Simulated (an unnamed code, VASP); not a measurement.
# Cross-check of GeS2 (GeS2 monolayer (from P4_2/nmc)) between VASP and the unnamed code, part 2 of 2

One calculation is typed for both programs; each brings its own data sets. How far apart do they land? Of the first pair: The structure shown is the start of the unnamed-code relaxation below; VASP solves that cell, so the two are compared at the walk's first step.

VASP 6.6.1 and the unnamed code.

So far: The structure; the unnamed code: relaxation, PBE; VASP: single point, PBE, start cell, pair 1.

**3. VASP: single point, PBE, start cell, pair 1 (continued)**

Level of this step: PBE; plane waves and PAW (Ge_d, S) (VASP).

Numbers of over 12 decimals in the logs are rounded to 6 here.

OUTCAR, selected parts (step 3):

```text
ion  position               nearest neighbor table
   1  0.000  0.000  0.456-   2 2.24   2 2.24   3 2.24   3 2.24
   2  0.500  0.000  0.503-   1 2.24   1 2.24
   3  0.000  0.500  0.408-   1 2.24   1 2.24

  LATTYP: Found a simple tetragonal cell.
 ALAT       =     3.4873500000
 C/A-ratio  =     8.4361876496

 Subroutine GETGRP returns: Found  8 space group operations
 (whereof  4 operations were pure point group operations)

The static configuration has the point symmetry C_2v.
 The point group associated with its full space group is D_2d.

 Found     21 irreducible k-points:

   k-points           NKPTS =     21   k-points in BZ     NKDIM =     21   number of bands    NBANDS=     19

   dimension x,y,z NGX =    24 NGY =   24 NGZ =  196
   dimension x,y,z NGXF=    48 NGYF=   48 NGZF=  392

   ENCUT  =  410.0 eV  30.13 Ry    5.49 a.u.   5.76  5.76 48.57*2*pi/ulx,y,z

   NELECT =      26.0000    total number of electrons

 k-points in reciprocal lattice and weights: Automatic mesh
   0.00000000  0.00000000  0.00000000       0.010
   0.10000000  0.00000000  0.00000000       0.040
   0.20000000  0.00000000  0.00000000       0.040
   0.30000000  0.00000000  0.00000000       0.040
   0.40000000  0.00000000  0.00000000       0.040
   0.50000000  0.00000000  0.00000000       0.020
   0.10000000  0.10000000  0.00000000       0.040
   0.20000000  0.10000000  0.00000000       0.080
   0.30000000  0.10000000  0.00000000       0.080
[...]
0.50000000  0.40000000  0.00000000       0.040
   0.50000000  0.50000000  0.00000000       0.010

 dipolmoment           0.000000      0.000000      0.000002 electrons x Angstroem

 average (electrostatic) potential at core
       1 -83.7006       2 -95.1451       3 -95.1451

 E-fermi :  -3.1900

 k-point     1 :       0.0000    0.0000    0.0000
  band No.  band energies     occupation
    ...
      9      -7.0733      2.00000
     10      -7.0733      2.00000
     11      -6.0407      2.00000
     12      -4.3335      2.00000
     13      -4.3335      2.00000
     14      -2.4443      0.00000
     15      -1.9122      0.00000
     16       1.1500      0.00000
     17       1.3869      0.00000
     18       1.7729      0.00000
    ...

 k-point     2 :       0.1000    0.0000    0.0000
  band No.  band energies     occupation
    ...
      9      -7.5568      2.00000
     10      -7.0283      2.00000
     11      -6.0409      2.00000
     12      -4.6443      2.00000
     13      -4.2997      2.00000
     14      -2.2484      0.00000
     15      -1.3334      0.00000
     16       1.1815      0.00000
     17       1.3801      0.00000
     18       1.8820      0.00000
    ...

 k-point     3 :       0.2000    0.0000    0.0000
  band No.  band energies     occupation
    ...
      9      -8.1961      2.00000
     10      -6.9065      2.00000
     11      -6.2483      2.00000
     12      -5.1607      2.00000
     13      -4.2076      2.00000
     14      -2.1321      0.00000
     15      -0.0693      0.00000
     16       0.8497      0.00000
     17       1.7955      0.00000
     18       1.8305      0.00000
    ...

  Total        0.6005969      0.6005969      0.8270113      0.0000000      0.0000000      0.0000000
  in kB        2.6894337      2.6894337      3.7033023      0.0000000      0.0000000      0.0000000
  external PRESSURE =       3.0273899 kB  Pullay stress =       0.0000000 kB

  energy-cutoff  :      410.00
  volume of cell :      357.79
      direct lattice vectors                 reciprocal lattice vectors
     3.487350000  0.000000000  0.000000000     0.286750685  0.000000000  0.000000000
     0.000000000  3.487350000  0.000000000     0.000000000  0.286750685  0.000000000
     0.000000000  0.000000000 29.419939000     0.000000000  0.000000000  0.033990553

 POSITION                                       TOTAL-FORCE (eV/Angst)
 -----------------------------------------------------------------------------------
      0.00000      0.00000     13.40499         0.000000      0.000000     -0.000000
      1.74368      0.00000     14.80997         0.000000      0.000000      0.318042
      0.00000      1.74368     12.00000         0.000000      0.000000     -0.318042
 -----------------------------------------------------------------------------------
    total drift:                               -0.000000     -0.000000     -0.000383

  FREE ENERGIE OF THE ION-ELECTRON SYSTEM (eV)
  ---------------------------------------------------
  free  energy   TOTEN  =       -13.5987011184 eV

  energy  without entropy=      -13.5987011184  energy(sigma->0) =      -13.59870112

 vacuum level on the upper side and lower side of the slab         1.737         1.737

 total charge
# of ion       s       p       d       tot
------------------------------------------
    1        1.063   1.184  10.156  12.402
    2        1.357   2.356   0.000   3.713
    3        1.357   2.356   0.000   3.713
--------------------------------------------------
tot          3.777   5.895  10.156  19.828

[... 3 further parts left out ...]
```

**4. Side by side**

Known differences besides the potentials themselves: the unnamed code cuts the interaction across the vacuum, VASP repeats the sheet with a dipole correction (LDIPOL); the cutoff is 420 eV in the unnamed code and 410 eV in VASP. Total energies have different zeros and are not compared.

Forces (eV/Å; atoms numbered as in POSCAR):

| atom | unnamed code x, y, z | VASP x, y, z |
| --- | --- | --- |
| Ge1 | 0.000, 0.000, 0.000 | 0.000, 0.000, 0.000 |
| S2 | 0.000, 0.000, 0.361 | 0.000, 0.000, 0.318 |
| S3 | 0.000, 0.000, -0.361 | 0.000, 0.000, -0.318 |

The forces differ by 20 meV/Å r.m.s., which is 13.4 % of the r.m.s. force of 0.150 eV/Å (both taken over all components). Where the cell holds vacuum, a pressure given here is an average over it and none of the material.

**5. The unnamed code: relaxation, PBE**

This run makes the geometry at which the two programs are then compared.

The structure compared here is the end of the unnamed-code relaxation.

This is the run of step 2 again, met here at its other cell.

**6. VASP: single point, PBE, relaxed cell, pair 2**

The same cell, functional, mesh and smearing now go to VASP, with its own data sets.

Input file INCAR:

```
SYSTEM = GeS2
PREC = Accurate
ENCUT = 410
EDIFF = 1E-06
NELM = 120
ISMEAR = -1
SIGMA = 0.02
LREAL = .FALSE.
ALGO = Normal
GGA = PE
NBANDS = 19
LORBIT = 11
LWAVE = .FALSE.
LCHARG = .FALSE.
ISIF = 2
LDIPOL = .TRUE.
IDIPOL = 3
DIPOL = 0.5 0.5 0.456
LVHAR = .TRUE.
LASPH = .TRUE.
GGA_COMPAT = .FALSE.
EFERMI = MIDGAP
NELMDL = -8
```

Input file POSCAR:

```
GeS2
1.0
    3.5127165211      0.0000000000      0.0000000000
    0.0000000000      3.5127165211      0.0000000000
    0.0000000000      0.0000000000     29.4199385026
Ge S
1 2
Direct
    0.0000000000      0.0000000000      0.4556428967
    0.5000000000      0.0000000000      0.5040556066
    0.0000000000      0.5000000000      0.4072301868
```

Input file KPOINTS:

```
Automatic mesh
0
Gamma
10 10 1
0 0 0
```

The projector-augmented-wave data sets are Ge_d and S (PBE family, release 64).

On the command line:

```bash
> mpirun -np 1 vasp_std
```

Output:

```text
[... set-up lines as in an earlier step ...]
 entering main loop
       N       E                     dE             d eps       ncg     rms          rms(c)
DAV:   1     0.170515673775E+03    0.17052E+03   -0.99322E+03   934   0.101E+03
DAV:   2     0.106456454661E+02   -0.15987E+03   -0.15480E+03  1051   0.215E+02
DAV:   3    -0.134554390776E+02   -0.24101E+02   -0.24055E+02  1156   0.101E+02
DAV:   4    -0.140890649877E+02   -0.63363E+00   -0.63289E+00  1053   0.226E+01
[...]
DAV:  24    -0.136082107781E+02   -0.17253E-05   -0.18451E-08   809   0.114E-03    0.257E-04
DAV:  25    -0.136082125676E+02   -0.17896E-05   -0.25761E-08   805   0.709E-04    0.204E-04
DAV:  26    -0.136082129843E+02   -0.41668E-06   -0.17288E-09   747   0.305E-04
   1 F= -.13608213E+02 E0= -.13608213E+02  d E =-.367467E-16
```

From OUTCAR (step 6):

```text
  Total       -0.1346458     -0.1346458     -0.1777097      0.0000000      0.0000000      0.0000000
  in kB       -0.5942587     -0.5942587     -0.7843208      0.0000000      0.0000000      0.0000000
  external PRESSURE =      -0.6576127 kB  Pullay stress =       0.0000000 kB

 POSITION                                       TOTAL-FORCE (eV/Angst)
 -----------------------------------------------------------------------------------
      0.00000      0.00000     13.40499         0.000000      0.000000     -0.000000
      1.75636      0.00000     14.82928         0.000000      0.000000     -0.038701
      0.00000      1.75636     11.98069         0.000000      0.000000      0.038701
 -----------------------------------------------------------------------------------
    total drift:                               -0.000000     -0.000000     -0.000382

  FREE ENERGIE OF THE ION-ELECTRON SYSTEM (eV)
  ---------------------------------------------------
  free  energy   TOTEN  =       -13.6082129843 eV

  energy  without entropy=      -13.6082129843  energy(sigma->0) =      -13.60821298

[... 1 part as in an earlier step ...]

[... 2 further parts left out ...]
[key lines of the parts left out:]
E-fermi :  -3.2771
```

**7. Differences**

Both answers:

| quantity | unnamed code | VASP | difference |
| --- | --- | --- | --- |
| gap on the k mesh (eV) | 1.353 | 1.391 | -0.037 |

The largest component of a force difference here is 38 meV/Å. A gap on the mesh is an upper bound, since the band edges may lie between its points. Where the cell holds vacuum, a pressure given here is an average over it and none of the material.

**8. Summary of results**

```json
{
 "r.m.s. force difference (single point, PBE, start cell, pair 1)": "20 meV/Å",
 "r.m.s. force difference (single point, PBE, relaxed cell, pair 2)": "18 meV/Å"
}
```

The r.m.s. force difference is 20 meV/Å (single point, PBE, start cell, pair 1), beyond the 12 meV/Å picked in this series as the mark of a large difference. What causes the difference of the single point, PBE, start cell, pair 1 pair stays open here. What causes the difference of the single point, PBE, relaxed cell, pair 2 pair stays open here. How closely two codes agree says nothing of how well the functional describes the real material.

[Lines on the potential files, build, host, timing and source positions are cut from VASP's logs without a mark.]

[Logs are printed without paths, hosts, clocks, repeated set-up lines and the standing remarks that a program may print on its own settings, such as how far it seeks lower states.]

[Hosts, paths, dates, database ids (printed as entryN), source tags and the programs' standing remarks are cut or masked in the printed files.]

[VASP runs that did not converge can be left out without a line of their own.]
